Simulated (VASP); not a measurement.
# YVO4 (I4_1/a) in VASP: further runs

Runs on YVO4. Level: PBEsol. Tasks: single point.

Program: VASP 6.6.1. These are calculated values, not measurements. Logs are shortened: lines on timing, memory, paths and dates and some standing lists are left out, and cuts for length are marked.

### 1 The crystal as given

The structure is tetragonal, space group I4_1/a (No. 88). Conventional cell: a = 5.005 Å, b = 5.005 Å, c = 11.132 Å, α = 90.00°, β = 90.00°, γ = 90.00°. Y (site symmetry -4) has 8 O at 2.34 to 2.36 Å as nearest neighbours. V (site symmetry -4) has 4 O at 1.72 Å as nearest neighbours. O (site symmetry 1) is surrounded by 1 V at 1.72 Å.

The cell comes from a database or a generator and needn't be the stable form of this composition.

### 2 Single point, PBEsol

Contents of INCAR:

```
SYSTEM = YVO4
PREC = Accurate
ENCUT = 520
EDIFF = 1E-6
ISMEAR = 0
SIGMA = 0.05
LREAL = .False.
LASPH = .True.
NELM = 100
ALGO = Fast
ISIF = 2
LWAVE = .False.
LCHARG = .False.
GGA = PS
NBANDS = 60
```

Contents of KPOINTS:

```
regular mesh
0
Gamma
  8 8 8
  0 0 0
```

Contents of POSCAR:

```
YVO4
1.0
   -2.5026441868      2.5026441868      5.5661450713
    2.5026441868     -2.5026441868      5.5661450713
    2.5026441868      2.5026441868     -5.5661450713
Y V O
2 2 8
Direct
    0.2500000000      0.7500000000      0.5000000000
    0.5000000000      0.5000000000      0.0000000000
    0.7500000000      0.2500000000      0.5000000000
    0.0000000000      0.0000000000      0.0000000000
    0.5765837691      0.4766145193      0.3911338688
    0.0854806505      0.1854499003      0.6088661312
    0.9354499003      0.8265837691      0.5999692498
    0.2266145193      0.3354806505      0.4000307502
    0.1734162309      0.7733854807      0.1088661312
    0.6645193495      0.0645500997      0.8911338688
    0.8145500997      0.4234162309      0.9000307502
    0.5233854807      0.9145193495      0.0999692498
```

Potentials or basis: VASP PAW PBE potentials, release 64 (Y_sv, V_sv, O).

Started as:

```sh
$ cat potpaw_PBE.64/Y_sv/POTCAR potpaw_PBE.64/V_sv/POTCAR potpaw_PBE.64/O/POTCAR > POTCAR
$ mpirun -np 1 vasp_std > vasp.out
```

OUTCAR:

```text
SYSTEM = YVO4
   PREC = Accurate
   ENCUT = 520
   EDIFF = 1E-6
   ISMEAR = 0
   LREAL = .False.
   LASPH = .True.
   NELM = 100
   ISIF = 2
   GGA = PS

 ion  position               nearest neighbor table
   1  0.250  0.750  0.500-  12 2.34   6 2.34  11 2.34   5 2.34   9 2.36   8 2.36  10 2.36   7 2.36
                             3 3.54   3 3.54   3 3.54   3 3.54   2 3.74   2 3.74   2 3.74   2 3.74
   2  0.500  0.500  0.000-   7 2.34  10 2.34   8 2.34   9 2.34  12 2.36   5 2.36   6 2.36  11 2.36
                             4 3.54   4 3.54   4 3.54   4 3.54   1 3.74   1 3.74   1 3.74   1 3.74
   3  0.750  0.250  0.500-  12 1.72   6 1.72  11 1.72   5 1.72   1 3.54   1 3.54   1 3.54   1 3.54

   4  0.000  0.000  0.000-   8 1.72   7 1.72   9 1.72  10 1.72   2 3.54   2 3.54   2 3.54   2 3.54

   5  0.577  0.477  0.391-   3 1.72   1 2.34   2 2.36
   6  0.085  0.185  0.609-   3 1.72   1 2.34   2 2.36
   7  0.935  0.827  0.600-   4 1.72   2 2.34   1 2.36
   8  0.227  0.335  0.400-   4 1.72   2 2.34   1 2.36
   9  0.173  0.773  0.109-   4 1.72   2 2.34   1 2.36
  10  0.665  0.065  0.891-   4 1.72   2 2.34   1 2.36
  11  0.815  0.423  0.900-   3 1.72   1 2.34   2 2.36
  12  0.523  0.915  0.100-   3 1.72   1 2.34   2 2.36

  LATTYP: Found a body centered tetragonal cell.
 ALAT       =     5.0052883736
 C/A-ratio  =     2.2241056482

  Lattice vectors:

 A1 = (  -2.5026441868,   2.5026441868,   5.5661450713)
 A2 = (   2.5026441868,  -2.5026441868,   5.5661450713)
 A3 = (   2.5026441868,   2.5026441868,  -5.5661450713)

Analysis of symmetry for initial positions (statically):
=====================================================================
 Subroutine PRICEL returns:
 Original cell was already a primitive cell.

 Routine SETGRP: Setting up the symmetry group for a
 body centered tetragonal supercell.

 Subroutine GETGRP returns: Found  8 space group operations
 (whereof  4 operations were pure point group operations)
 out of a pool of 16 trial point group operations.

The static configuration has the point symmetry S_4 .
 The point group associated with its full space group is C_4h.

Analysis of symmetry for dynamics (positions and initial velocities):
=====================================================================
 Subroutine PRICEL returns:
 Original cell was already a primitive cell.

 Routine SETGRP: Setting up the symmetry group for a
 body centered tetragonal supercell.

 Subroutine GETGRP returns: Found  8 space group operations
 (whereof  4 operations were pure point group operations)
 out of a pool of 16 trial point group operations.

The dynamic configuration has the point symmetry S_4 .
 The point group associated with its full space group is C_4h.

 Subroutine INISYM returns: Found  8 space group operations
 (whereof  4 operations are pure point group operations),
 and found     1 'primitive' translations

----------------------------------------------------------------------------------------

                                     Primitive cell

  volume of cell :     139.4481

  direct lattice vectors                    reciprocal lattice vectors
    -2.502644187  2.502644187  5.566145071     0.000000000  0.199788689  0.089828776
     2.502644187 -2.502644187  5.566145071     0.199788689  0.000000000  0.089828776
     2.502644187  2.502644187 -5.566145071     0.199788689  0.199788689  0.000000000

  length of vectors
     6.596091783  6.596091783  6.596091783     0.219054169  0.219054169  0.282543873

  position of ions in fractional coordinates (direct lattice)
     0.250000000  0.750000000  0.500000000
     0.500000000  0.500000000  0.000000000
     0.750000000  0.250000000  0.500000000
     0.000000000  0.000000000  0.000000000
     0.576583769  0.476614519  0.391133869
     0.085480651  0.185449900  0.608866131
     0.935449900  0.826583769  0.599969250
     0.226614519  0.335480651  0.400030750
     0.173416231  0.773385481  0.108866131
     0.664519349  0.064550100  0.891133869
     0.814550100  0.423416231  0.900030750
     0.523385481  0.914519349  0.099969250

  ion indices of the primitive-cell ions
   primitive index   ion index
                 1           1
                 2           2
                 3           3
                 4           4
                 5           5
                 6           6
                 7           7
                 8           8
                 9           9
                10          10
                11          11
                12          12

----------------------------------------------------------------------------------------

 KPOINTS: regular mesh

Automatic generation of k-mesh.
 Grid dimensions read from file:
 generate k-points for:    8    8    8

 Generating k-lattice:

  Cartesian coordinates                     Fractional coordinates (reciprocal lattice)
     0.000000000  0.024973586  0.011228597     0.125000000  0.000000000  0.000000000
     0.024973586  0.000000000  0.011228597     0.000000000  0.125000000  0.000000000
     0.024973586  0.024973586  0.000000000     0.000000000  0.000000000  0.125000000

  Length of vectors
     0.027381771  0.027381771  0.035317984

  Shift w.r.t. Gamma in fractional coordinates (k-lattice)
     0.000000000  0.000000000  0.000000000

 Subroutine IBZKPT returns following result:
 ===========================================

 Found     78 irreducible k-points:

 Following reciprocal coordinates:
            Coordinates               Weight
  0.000000  0.000000  0.000000      1.000000
  0.125000 -0.000000  0.000000      8.000000
  0.250000 -0.000000  0.000000      8.000000
  0.375000 -0.000000  0.000000      8.000000
  0.500000 -0.000000  0.000000      4.000000
  0.125000  0.125000  0.000000      8.000000
[... 16 lines left out ...]
 -0.375000  0.250000  0.000000      8.000000
  0.375000 -0.250000 -0.125000      8.000000
 [... further k-points ...]
   k-points           NKPTS =     78   k-points in BZ     NKDIM =     78   number of bands    NBANDS=     60
   number of dos      NEDOS =    301   number of ions     NIONS =     12
   total plane-waves  NPLWV = 125000
   dimension x,y,z NGX =    50 NGY =   50 NGZ =   50
   dimension x,y,z NGXF=   100 NGYF=  100 NGZF=  100
   ions per type =               2   2   8
   NGX,Y,Z   is equivalent  to a cutoff of  12.60, 12.60, 12.60 a.u.
   NGXF,Y,Z  is equivalent  to a cutoff of  25.20, 25.20, 25.20 a.u.
 SYSTEM =  YVO4
   PREC   = accura    normal or accurate (medium, high low for compatibility)
   ISTART =      0    job   : 0-new  1-cont  2-samecut
   ICHARG =      2    charge: 1-file 2-atom 10-const
   ISPIN  =      1    spin polarized calculation?
   LNONCOLLINEAR =      F non collinear calculations
   LSORBIT =      F    spin-orbit coupling
   LASPH  =      T    aspherical Exc in radial PAW
   ENCUT  =  520.0 eV  38.22 Ry    6.18 a.u.  12.26 12.26 12.26*2*pi/ulx,y,z
   NELM   =    100;   NELMIN=  2; NELMDL= -5     # of ELM steps
   EDIFF  = 0.1E-05   stopping-criterion for ELM
   LREAL  =      F    real-space projection
   EDIFFG = 0.1E-04   stopping-criterion for IOM
   NSW    =      0    number of steps for IOM
   IBRION =     -1    ionic relax: 0-MD 1-quasi-New 2-CG
   NFREE  =      0    steps in history (QN), initial steepest desc. (CG)
   ISIF   =      2    stress and relaxation
   ISYM   =      2    0-nonsym 1-usesym 2-fastsym
   POTIM  = 0.5000    time-step for ionic-motion
   TEBEG  =    0.0;   TEEND  =   0.0 temperature during run
   PSTRESS=    0.0 pullay stress
   NELECT =      96.0000    total number of electrons
   NUPDOWN=      -1.0000    fix difference up-down
   EMIN   =  10.00;   EMAX   =-10.00  energy-range for DOS
   EFERMI =   0.00;   METHOD = LEGACY
   ISMEAR =     0;   SIGMA  =   0.05  broadening in eV -4-tet -1-fermi 0-gaus
   EFERMI_NEDOS =   21; number of points for ismear=-14 and -15
   IALGO  =     68    algorithm
   IMIX   =      4    mixing-type and parameters
     AMIX     =   0.40;   BMIX     =  1.00
     AMIX_MAG =   1.60;   BMIX_MAG =  1.00
  volume/ion in A,a.u.               =      11.62        78.42
  Fermi-wavevector in a.u.,A,eV,Ry     =   1.445532  2.731659 28.430222  2.089562
  Thomas-Fermi vector in A             =   2.563703
   LORBIT       =      0    0 simple, 1 ext, 2 COOP (PROOUT), +10 PAW based schemes
   GGA     = PS    functional components
   LHFCALC =     F    Hartree Fock is set to
   AEXX    =    0.0000 exact exchange contribution
   IVDW    =     0    specifies the selected vdW correction
   LEPSILON=     F    determine dielectric tensor
   LRPA    =     F    only Hartree local field effects (RPA)
 non-spin polarized calculation
 RMM-DIIS sequential band-by-band and
 Gauss-broadening in eV      SIGMA  =   0.05
  energy-cutoff  :      520.00
  volume of cell :      139.45
 maximum number of plane-waves:      3800
 NGX is ok and might be reduce to    50
   NGX = 25   NGY = 25   NGZ = 25

 number of electron      96.0000008 magnetization

 Free energy of the ion-electron system (eV)
  ---------------------------------------------------
  ext. energy  EPLUGINS =         0.00000000
  ---------------------------------------------------
  free energy    TOTEN  =      -111.25093935 eV

  energy without entropy =     -111.25093935  energy(sigma->0) =     -111.25093935

 E-fermi :   3.1718     XC(G=0): -11.3583

 val. band max:        2.8474144029   @ k =   0.0000   0.0000   0.0000
 cond. band min:       5.5979694553   @ k =   0.0000   0.0000   0.0000
 fundamental gap:      2.7505550524
 Fermi energy:         3.1718156228

 k-point     1 :       0.0000    0.0000    0.0000
  band No.  band energies     occupation
      1     -60.9010      2.00000
      2     -60.8996      2.00000
      3     -37.0597      2.00000
      4     -37.0218      2.00000
      5     -34.9683      2.00000
      6     -34.9683      2.00000
[... 1501 lines left out ...]
     59       9.3972      0.00000
     60      10.0675      0.00000

 [... further k-points ...]

------------------------ aborting loop because EDIFF is reached ----------------------------------------

  FORCE on cell =-STRESS in cart. coord.  units (eV):
  Direction    XX          YY          ZZ          XY          YZ          ZX
  --------------------------------------------------------------------------------------
  -------------------------------------------------------------------------------------
  Total        0.5650499      0.5650499      0.3565456      0.0000003      0.0000000     -0.0000000
  in kB        6.4920915      6.4920915      4.0964994      0.0000038      0.0000000     -0.0000000
  external PRESSURE =       5.6935608 kB  Pullay stress =       0.0000000 kB

 VOLUME and BASIS-vectors are now :
 -----------------------------------------------------------------------------
  energy-cutoff  :      520.00
  volume of cell :      139.45
      direct lattice vectors                 reciprocal lattice vectors
    -2.502644187  2.502644187  5.566145071     0.000000000  0.199788689  0.089828776
     2.502644187 -2.502644187  5.566145071     0.199788689  0.000000000  0.089828776
     2.502644187  2.502644187 -5.566145071     0.199788689  0.199788689  0.000000000

 POSITION                                       TOTAL-FORCE (eV/Angst)
 -----------------------------------------------------------------------------------
      2.50264     -0.00000      2.78307         0.000000      0.000000      0.000000
      0.00000      0.00000      5.56615         0.000000      0.000000     -0.000000
     -0.00000      2.50264      2.78307         0.000000      0.000000     -0.000000
      0.00000      0.00000      0.00000         0.000000      0.000000     -0.000000
      0.72868      1.22906      3.68515         0.052530     -0.095957      0.068271
      1.77396      1.27359     -1.88100        -0.052530      0.095957      0.068271
      1.22906      1.77396      6.46822        -0.095957     -0.052530      0.068271
      1.27359      0.72868      0.90207         0.095957      0.052530      0.068271
      1.77396     -1.22906      4.66407        -0.052530      0.095957     -0.068271
      0.72868      3.73170     -0.90207         0.052530     -0.095957     -0.068271
      1.27359      3.23133      1.88100         0.095957      0.052530     -0.068271
      1.22906     -0.72868      7.44714        -0.095957     -0.052530     -0.068271
 -----------------------------------------------------------------------------------
    total drift:                               -0.000000      0.000000      0.000000

  FREE ENERGIE OF THE ION-ELECTRON SYSTEM (eV)
  ---------------------------------------------------
  free  energy   TOTEN  =      -111.2509393544 eV

  energy  without entropy=     -111.2509393544  energy(sigma->0) =     -111.25093935
```

Run time: 15 min. Hardware: 1 thread of Intel Xeon 6975P-C (Granite Rapids), shared host; peak memory 0.73 GiB.

What came out:

| Item | Value |
| --- | --- |
| Free energy | -111.2509 eV |
| Pressure | 0.6 GPa |
| Largest force | 0.129 eV/Å |
| Band gap on the k mesh | 2.75 eV, direct |

Forces on the atoms (eV/Å):
```
Y    0.000  0.000  0.000
Y    0.000  0.000  0.000
V    0.000  0.000  0.000
V    0.000  0.000  0.000
O    0.053 -0.096  0.068
O   -0.053  0.096  0.068
O   -0.096 -0.053  0.068
O    0.096  0.053  0.068
O   -0.053  0.096 -0.068
O    0.053 -0.096 -0.068
O    0.096  0.053 -0.068
O   -0.096 -0.053 -0.068
```

Stress tensor (GPa, compression positive):
```
0.65 0.00 0.00
0.00 0.65 0.00
0.00 0.00 0.41
```

Caveat: the PAW data sets were made with another functional, which shifts forces and pressure a little. A k mesh can miss the band edges.

[end of part 1 of 2]
